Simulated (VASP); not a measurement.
**Lattice of TiNCl, functional by functional**

Which functional gives which lattice for TiNCl? The starting structure is a measured crystal structure from the Crystallography Open Database. The first relaxation on each setting starts from this cell expanded by 3 % in volume.

Program: VASP 6.6.1. Level of theory: Kohn-Sham DFT with plane waves and PAW; PBEsol, LDA, PBE, PBEsol + D3(BJ), r2SCAN, PBEsol+U (Ti d 4 eV) and LDA+U (Ti d 4 eV). Results are calculated unless marked as measured.

**1. The starting structure**

The structure is orthorhombic, space group Pmmn (No. 59). Conventional cell: a = 3.258 Å, b = 3.937 Å, c = 7.803 Å, α = 90.00°, β = 90.00°, γ = 90.00°. Nearest to Ti lie 4 N at 2.01 Å and 2 Cl at 2.42 Å. Nearest to Cl lie 2 Ti at 2.42 Å. Nearest to N lie 4 Ti at 2.01 Å. Farther neighbours and most contacts between anions are not listed.

Coordinates:

```cif
data_structure
_symmetry_space_group_name_H-M 'Pmmn:1'
_symmetry_Int_Tables_number 59
_cell_length_a 3.2580
_cell_length_b 3.9370
_cell_length_c 7.8030
_cell_angle_alpha 90.000
_cell_angle_beta 90.000
_cell_angle_gamma 90.000
_cell_volume 100.09
loop_
_atom_site_label
_atom_site_type_symbol
_atom_site_symmetry_multiplicity
_atom_site_Wyckoff_symbol
_atom_site_fract_x
_atom_site_fract_y
_atom_site_fract_z
_atom_site_occupancy
Ti1 Ti 2 b 0.50000 0.00000 0.90000 1
Cl1 Cl 2 a 0.00000 0.00000 0.67000 1
N1 N 2 a 0.00000 0.00000 0.05000 1
```

**2. Relaxation with PBEsol**

PBEsol restores the gradient expansion of exchange and is tuned for the cells of solids.

File INCAR:

```
SYSTEM = TiNCl
PREC = Accurate
ENCUT = 520
EDIFF = 1E-06
NELM = 100
ISMEAR = 0
SIGMA = 0.03
LREAL = .FALSE.
ALGO = Normal
GGA = PS
NBANDS = 30
LORBIT = 11
LWAVE = .FALSE.
LCHARG = .FALSE.
KPAR = 4
IBRION = 2
NSW = 50
ISIF = 3
EDIFFG = -0.004
```

File POSCAR:

```
TiNCl
1.0
    3.2902595237      0.0000000000      0.0000000000
    0.0000000000      3.9759827333      0.0000000000
    0.0000000000      0.0000000000      7.8802624505
Ti Cl N
2 2 2
Direct
    0.5000000000      0.0000000000      0.9000000000
    0.0000000000      0.5000000000      0.1000000000
    0.0000000000      0.0000000000      0.6700000000
    0.5000000000      0.5000000000      0.3300000000
    0.0000000000      0.0000000000      0.0500000000
    0.5000000000      0.5000000000      0.9500000000
```

File KPOINTS:

```
Automatic mesh
0
Gamma
6 6 4
0 0 0
```

Potentials, in the order of the species: Ti_sv, Cl and N (PBE family, release 64).

Command:

```sh
$ mpirun -np 4 vasp_std
```

The program printed:

```text
[banner, memory and clock lines left out]
running    4 mpi-ranks, on    1 nodes
 distrk:  each k-point on    1 cores,    4 groups
 distr:  one band on    1 cores,    1 groups

 POSCAR found type information on POSCAR TiClN
 POSCAR found :  3 types and       6 ions
|                                                                             |
|               ----> ADVICE to this user running VASP <----                  |
|                                                                             |
|     You enforced a specific xc type in the INCAR file but a different       |
|     [... a line on the potential file left out ...]
|     I HOPE YOU KNOW WHAT YOU ARE DOING!                                     |
|                                                                             |

 LDA part: xc-table for (Slater+PW92), standard interpolation
 POSCAR, INCAR and KPOINTS ok, starting setup
 FFT: planning ... GRIDC
 FFT: planning ... GRID_SOFT
 FFT: planning ... GRID
 WAVECAR not read
 entering main loop
       N       E                     dE             d eps       ncg     rms          rms(c)
DAV:   1     0.589769253613E+03    0.58977E+03   -0.23425E+04  2880   0.169E+03
DAV:   2     0.394768979708E+02   -0.55029E+03   -0.52750E+03  3060   0.493E+02
DAV:   3    -0.546947298849E+02   -0.94172E+02   -0.91219E+02  4900   0.174E+02
DAV:   4    -0.611762801413E+02   -0.64816E+01   -0.64698E+01  4308   0.442E+01
DAV:   5    -0.615484101302E+02   -0.37213E+00   -0.37208E+00  4034   0.894E+00    0.277E+01
DAV:   6    -0.492612743512E+02    0.12287E+02   -0.10570E+02  3716   0.774E+01    0.135E+01
DAV:   7    -0.480299773808E+02    0.12313E+01   -0.25360E+01  3764   0.372E+01    0.825E+00
DAV:   8    -0.476330240466E+02    0.39695E+00   -0.43998E+00  3742   0.173E+01    0.317E+00
DAV:   9    -0.475821135721E+02    0.50910E-01   -0.35261E-01  4108   0.442E+00    0.169E+00
DAV:  10    -0.475655634836E+02    0.16550E-01   -0.28470E-01  3752   0.420E+00    0.724E-01
DAV:  11    -0.475610974173E+02    0.44661E-02   -0.27958E-02  3652   0.126E+00    0.143E-01
DAV:  12    -0.475611528769E+02   -0.55460E-04   -0.18749E-03  4370   0.323E-01    0.620E-02
DAV:  13    -0.475612222728E+02   -0.69396E-04   -0.31460E-04  3988   0.118E-01    0.276E-02
DAV:  14    -0.475612201970E+02    0.20757E-05   -0.60799E-05  4104   0.590E-02    0.882E-03
DAV:  15    -0.475612243281E+02   -0.41311E-05   -0.10350E-05  2996   0.202E-02    0.365E-03
DAV:  16    -0.475612248863E+02   -0.55820E-06   -0.25442E-06  2322   0.114E-02
   1 F= -.47561225E+02 E0= -.47561225E+02  d E =-.475612E+02
[... from here on, the cycles between the ionic steps are left out ...]
   2 F= -.47531800E+02 E0= -.47531800E+02  d E =0.294250E-01
   3 F= -.47642491E+02 E0= -.47642491E+02  d E =-.812664E-01
   4 F= -.47642488E+02 E0= -.47642488E+02  d E =-.812636E-01
   5 F= -.47643371E+02 E0= -.47643371E+02  d E =-.882569E-03
   6 F= -.47643375E+02 E0= -.47643375E+02  d E =-.886139E-03
   7 F= -.47643841E+02 E0= -.47643841E+02  d E =-.466873E-03
   8 F= -.47643791E+02 E0= -.47643791E+02  d E =-.415944E-03
   9 F= -.47643883E+02 E0= -.47643883E+02  d E =-.508660E-03
  10 F= -.47644251E+02 E0= -.47644251E+02  d E =-.367926E-03
  11 F= -.47644702E+02 E0= -.47644702E+02  d E =-.818407E-03
  12 F= -.47644973E+02 E0= -.47644973E+02  d E =-.271340E-03
  13 F= -.47645670E+02 E0= -.47645670E+02  d E =-.968475E-03
  14 F= -.47646553E+02 E0= -.47646553E+02  d E =-.185105E-02
  15 F= -.47646344E+02 E0= -.47646344E+02  d E =-.164207E-02
  16 F= -.47646788E+02 E0= -.47646788E+02  d E =-.208643E-02
  17 F= -.47647435E+02 E0= -.47647435E+02  d E =-.646562E-03
  18 F= -.47647718E+02 E0= -.47647718E+02  d E =-.930093E-03
  19 F= -.47647778E+02 E0= -.47647778E+02  d E =-.989737E-03
  20 F= -.47648395E+02 E0= -.47648395E+02  d E =-.616677E-03
  21 F= -.47648501E+02 E0= -.47648501E+02  d E =-.722924E-03
  22 F= -.47648906E+02 E0= -.47648906E+02  d E =-.405010E-03
  23 F= -.47649006E+02 E0= -.47649006E+02  d E =-.504903E-03
  24 F= -.47649241E+02 E0= -.47649241E+02  d E =-.235369E-03
  25 F= -.47649242E+02 E0= -.47649242E+02  d E =-.236661E-03
  26 F= -.47649145E+02 E0= -.47649145E+02  d E =-.139234E-03
  27 F= -.47649233E+02 E0= -.47649233E+02  d E =-.227507E-03
  28 F= -.47649239E+02 E0= -.47649239E+02  d E =-.233250E-03
  29 F= -.47649240E+02 E0= -.47649240E+02  d E =-.120687E-05
  30 F= -.47649304E+02 E0= -.47649304E+02  d E =-.653501E-04
  31 F= -.47649304E+02 E0= -.47649304E+02  d E =-.652379E-04
 curvature:  -0.21 expect dE=-0.187E-05 dE for cont linesearch -0.550E-08
 ZBRENT: interpolating
 opt :   0.4162  next Energy=   -47.649304 (dE=-0.652E-04)
 bond charge predicted
       N       E                     dE             d eps       ncg     rms          rms(c)
DAV:   1    -0.476493040791E+02    0.11336E-06   -0.36408E-06  2432   0.253E-02    0.338E-03
DAV:   2    -0.476493040004E+02    0.78658E-07   -0.71823E-07  1440   0.993E-03
  32 F= -.47649304E+02 E0= -.47649304E+02  d E =-.650987E-04
 curvature:  -0.35 expect dE=-0.314E-05 dE for cont linesearch -0.101E-06
 trial: gam=-0.00064 g(F)=  0.167E-05 g(S)=  0.738E-05 ort = 0.924E-05 (trialstep = 0.793E+00)
 search vector abs. value=  0.904E-05
 reached required accuracy - stopping structural energy minimisation
```

It took 8.1 min on 4 MPI ranks of Intel Xeon Platinum 8259CL at 2.50GHz (Skylake/Cascade Lake), shared host; peak memory 1.2 GiB; 32 min of CPU time.

Lines that name or quote the potential files are left out of all logs, and their timing lines are given in words.

From OUTCAR (step 2):

```text
ion  position               nearest neighbor table
   1  0.500  0.000  0.900-   5 2.03   5 2.03   6 2.03   6 2.03   3 2.45   3 2.45
   2  0.000  0.500  0.100-   6 2.03   6 2.03   5 2.03   5 2.03   4 2.45   4 2.45
   3  0.000  0.000  0.670-   1 2.45   1 2.45
   4  0.500  0.500  0.330-   2 2.45   2 2.45
   5  0.000  0.000  0.050-   1 2.03   1 2.03   2 2.03   2 2.03
   6  0.500  0.500  0.950-   2 2.03   2 2.03   1 2.03   1 2.03

  LATTYP: Found a simple orthorhombic cell.
 ALAT       =     3.2902595237
 B/A-ratio  =     1.2084100676
 C/A-ratio  =     2.3950276243

 Subroutine GETGRP returns: Found  8 space group operations
 (whereof  4 operations were pure point group operations)

The static configuration has the point symmetry C_2v.
 The point group associated with its full space group is D_2h.

 Found     48 irreducible k-points:

   k-points           NKPTS =     48   k-points in BZ     NKDIM =     48   number of bands    NBANDS=     30

   dimension x,y,z NGX =    24 NGY =   30 NGZ =   60
   dimension x,y,z NGXF=    48 NGYF=   60 NGZF=  120

   ENCUT  =  520.0 eV  38.22 Ry    6.18 a.u.   6.12  7.39 14.65*2*pi/ulx,y,z

   NELECT =      48.0000    total number of electrons

 k-points in reciprocal lattice and weights: Automatic mesh
   0.00000000  0.00000000  0.00000000       0.007
   0.16666667  0.00000000  0.00000000       0.014
   0.33333333  0.00000000  0.00000000       0.014
   0.50000000  0.00000000  0.00000000       0.007
   0.00000000  0.16666667  0.00000000       0.014
   0.16666667  0.16666667  0.00000000       0.028
   0.33333333  0.16666667  0.00000000       0.028
   0.50000000  0.16666667  0.00000000       0.014
   0.00000000  0.33333333  0.00000000       0.014
[...]
0.33333333  0.50000000  0.50000000       0.014
   0.50000000  0.50000000  0.50000000       0.007

 average (electrostatic) potential at core
       1 -77.6615       2 -77.6615       3 -91.7609       4 -91.7609       5 -64.4587
       6 -64.4587

 E-fermi :   3.5717

 k-point     1 :       0.0000    0.0000    0.0000
  band No.  band energies     occupation
    ...
     20       1.0637      2.00000
     21       1.5657      2.00000
     22       1.6086      2.00000
     23       2.5624      2.00000
     24       3.4406      2.00000
     25       3.9511      0.00000
     26       5.1976      0.00000
     27       5.5208      0.00000
     28       5.7263      0.00000
     29       5.7790      0.00000
    ...

 k-point     2 :       0.1667    0.0000    0.0000
  band No.  band energies     occupation
    ...
     20       1.0689      2.00000
     21       1.0882      2.00000
     22       1.7967      2.00000
     23       1.8193      2.00000
     24       2.4247      2.00000
     25       4.8064      0.00000
     26       5.4744      0.00000
     27       5.5034      0.00000
     28       5.7872      0.00000
     29       5.8616      0.00000
    ...

 k-point     3 :       0.3333    0.0000    0.0000
  band No.  band energies     occupation
    ...
     20       0.8422      2.00000
     21       1.4041      2.00000
     22       1.8315      2.00000
     23       1.8962      2.00000
     24       1.9579      2.00000
     25       5.3586      0.00000
     26       5.5361      0.00000
     27       5.5515      0.00000
     28       5.5924      0.00000
     29       5.8007      0.00000
    ...

  Total       -0.0008856     -0.0185708      0.0239228      0.0000000      0.0000000      0.0000000
  in kB       -0.0137611     -0.2885580      0.3717193      0.0000000      0.0000000      0.0000000
  external PRESSURE =       0.0231334 kB  Pullay stress =       0.0000000 kB

  energy-cutoff  :      520.00
  volume of cell :      103.11
      direct lattice vectors                 reciprocal lattice vectors
     3.234680257  0.000000000  0.000000000     0.309149567  0.000000000  0.000000000
     0.000000000  3.927109089  0.000000000     0.000000000  0.254640240  0.000000000
     0.000000000  0.000000000  8.117148466     0.000000000  0.000000000  0.123195973

 POSITION                                       TOTAL-FORCE (eV/Angst)
 -----------------------------------------------------------------------------------
      1.61734      0.00000      7.35609         0.000000      0.000000     -0.001996
      0.00000      1.96355      0.76106         0.000000      0.000000      0.001996
      0.00000      0.00000      5.53528         0.000000      0.000000     -0.000894
      1.61734      1.96355      2.58186         0.000000      0.000000      0.000894
      0.00000      0.00000      0.38740         0.000000      0.000000     -0.003539
      1.61734      1.96355      7.72975         0.000000      0.000000      0.003539
 -----------------------------------------------------------------------------------
    total drift:                                0.000000     -0.000000      0.000000

  FREE ENERGIE OF THE ION-ELECTRON SYSTEM (eV)
  ---------------------------------------------------
  free  energy   TOTEN  =       -47.6493040004 eV

  energy  without entropy=      -47.6493040004  energy(sigma->0) =      -47.64930400

 reached required accuracy - stopping structural energy minimisation

 total charge
# of ion       s       p       d       tot
------------------------------------------
    1        2.214   6.263   1.880  10.357
    2        2.214   6.263   1.880  10.357
    3        1.595   3.504   0.000   5.098
    4        1.595   3.504   0.000   5.098
    5        1.270   2.479   0.000   3.749
    6        1.270   2.479   0.000   3.749
--------------------------------------------------
tot         10.158  24.491   3.760  38.409

[... 3 further parts left out ...]
```

CONTCAR:

```
TiNCl
   1.00000000000000
     3.2346802566632298    0.0000000000000000    0.0000000000000000
     0.0000000000000000    3.9271090894730545    0.0000000000000000
     0.0000000000000000    0.0000000000000000    8.1171484660068796
  Ti              Cl              N
     2     2     2
Direct
     0.5000000000000000    0.0000000000000000    0.9062402989488199
     0.0000000000000000    0.5000000000000000    0.0937597010511801
     0.0000000000000000    0.0000000000000000    0.6819247651121791
     0.5000000000000000    0.5000000000000000    0.3180752348878209
     0.0000000000000000    0.0000000000000000    0.0477265275235868
     0.5000000000000000    0.5000000000000000    0.9522734724764133
```

Logs of long relaxations may skip ionic steps without a mark.

The PAW data sets were made with PBE, which is usual practice but a small mismatch for other functionals. The run keeps the 8 symmetry operations of its start, so it cannot find a distortion of lower symmetry.

With PBEsol the relaxed cell holds 17.185 Å³ an atom, +3.02 % against the measured cell, with a = 3.235 Å, b = 3.927 Å and c = 8.117 Å.

**3. Relaxation with LDA**

LDA, the lowest rung, knows the local density alone. This run starts from the cell of an earlier relaxation, which isn't shown; the restart sets up the plane waves anew.

Changes to INCAR since step 2:

```diff
@@ -9,3 +9,3 @@
 ALGO = Normal
-GGA = PS
+GGA = CA
 NBANDS = 30
```

File POSCAR:

```
TiNCl
1.0
    3.2093208433      0.0000000000      0.0000000000
    0.0000000000      3.8955629110      0.0000000000
    0.0000000000      0.0000000000      7.5676464117
Ti Cl N
2 2 2
Direct
    0.5000000000      0.0000000000      0.8998619794
    0.0000000000      0.5000000000      0.1001380206
    0.0000000000      0.0000000000      0.6614130890
    0.5000000000      0.5000000000      0.3385869110
    0.0000000000      0.0000000000      0.0511104961
    0.5000000000      0.5000000000      0.9488895039
```

KPOINTS is that of step 2.

The projector-augmented-wave data sets are Ti_sv, Cl and N (LDA family, release 64).

Command:

```sh
$ mpirun -np 4 vasp_std
```

The program printed:

```text
[banner, memory and clock lines left out]
running    4 mpi-ranks, on    1 nodes
[...]
LDA part: xc-table for (Slater(with rela. corr.)+CA(PZ))
 , standard interpolation
 POSCAR, INCAR and KPOINTS ok, starting setup
[...]
entering main loop
       N       E                     dE             d eps       ncg     rms          rms(c)
DAV:   1     0.595712588720E+03    0.59571E+03   -0.23574E+04  2880   0.171E+03
DAV:   2     0.360387698918E+02   -0.55967E+03   -0.53600E+03  3036   0.501E+02
DAV:   3    -0.567653183523E+02   -0.92804E+02   -0.89580E+02  4750   0.175E+02
DAV:   4    -0.632987801649E+02   -0.65335E+01   -0.65182E+01  4232   0.450E+01
[...]
DAV:  13    -0.497703590619E+02   -0.12952E-04   -0.12560E-04  3742   0.819E-02    0.142E-02
DAV:  14    -0.497703586026E+02    0.45933E-06   -0.10958E-05  4360   0.243E-02    0.588E-03
DAV:  15    -0.497703586441E+02   -0.41504E-07   -0.18254E-06  1794   0.113E-02
   1 F= -.49770359E+02 E0= -.49770359E+02  d E =-.497704E+02
[... from here on, the cycles between the ionic steps are left out ...]
   2 F= -.49770361E+02 E0= -.49770361E+02  d E =-.275777E-05
   3 F= -.49770366E+02 E0= -.49770366E+02  d E =-.766912E-05
   5 F= -.49770364E+02 E0= -.49770364E+02  d E =-.496385E-05
   7 F= -.49770367E+02 E0= -.49770367E+02  d E =-.787757E-05
   9 F= -.49770366E+02 E0= -.49770366E+02  d E =-.783273E-05
  11 F= -.49770375E+02 E0= -.49770375E+02  d E =-.835820E-05
  13 F= -.49770379E+02 E0= -.49770379E+02  d E =-.389174E-05
  15 F= -.49770328E+02 E0= -.49770328E+02  d E =0.466918E-04
  17 F= -.49770373E+02 E0= -.49770373E+02  d E =0.171681E-05
  19 F= -.49770389E+02 E0= -.49770389E+02  d E =-.162977E-04
  21 F= -.49770389E+02 E0= -.49770389E+02  d E =-.157616E-04
  23 F= -.49770390E+02 E0= -.49770390E+02  d E =-.169204E-04
  24 F= -.49770390E+02 E0= -.49770390E+02  d E =-.168899E-04
[...]
reached required accuracy - stopping structural energy minimisation
```

It took 3.4 min on 4 MPI ranks; peak memory 1 GiB.

From OUTCAR (step 3):

```text
  Total       -0.0048567      0.0058656     -0.0196181      0.0000000      0.0000000      0.0000000
  in kB       -0.0823424      0.0994483     -0.3326146      0.0000000      0.0000000      0.0000000
  external PRESSURE =      -0.1051696 kB  Pullay stress =       0.0000000 kB

 POSITION                                       TOTAL-FORCE (eV/Angst)
 -----------------------------------------------------------------------------------
      1.60427      0.00000      6.80425         0.000000      0.000000      0.000210
      0.00000      1.94733      0.75796         0.000000      0.000000     -0.000210
      0.00000      0.00000      4.99988         0.000000      0.000000     -0.003232
      1.60427      1.94733      2.56233         0.000000      0.000000      0.003232
      0.00000      0.00000      0.38755         0.000000      0.000000     -0.001975
      1.60427      1.94733      7.17467         0.000000      0.000000      0.001975
 -----------------------------------------------------------------------------------
    total drift:                                0.000000      0.000000      0.000000

  FREE ENERGIE OF THE ION-ELECTRON SYSTEM (eV)
  ---------------------------------------------------
  free  energy   TOTEN  =       -49.7703900081 eV

  energy  without entropy=      -49.7703900081  energy(sigma->0) =      -49.77039001

[... 2 parts as in an earlier step ...]

[... 2 further parts left out ...]
[key lines of the parts left out:]
E-fermi :   4.4134
```

With LDA the relaxed cell holds 15.750 Å³ an atom, -5.58 % against the measured cell, with a = 3.209 Å, b = 3.895 Å and c = 7.562 Å. That is -8.35 % from PBEsol.

[end of part 1 of 3]

[Lines on the potential files, build, host, timing and source positions are cut from VASP's logs without a mark.]

[Logs are printed without paths, hosts, clocks, repeated set-up lines and the standing remarks that a program may print on its own settings, such as how far it seeks lower states.]

[Hosts, paths, dates, database ids (printed as entryN), source tags and the programs' standing remarks are cut or masked in the printed files.]
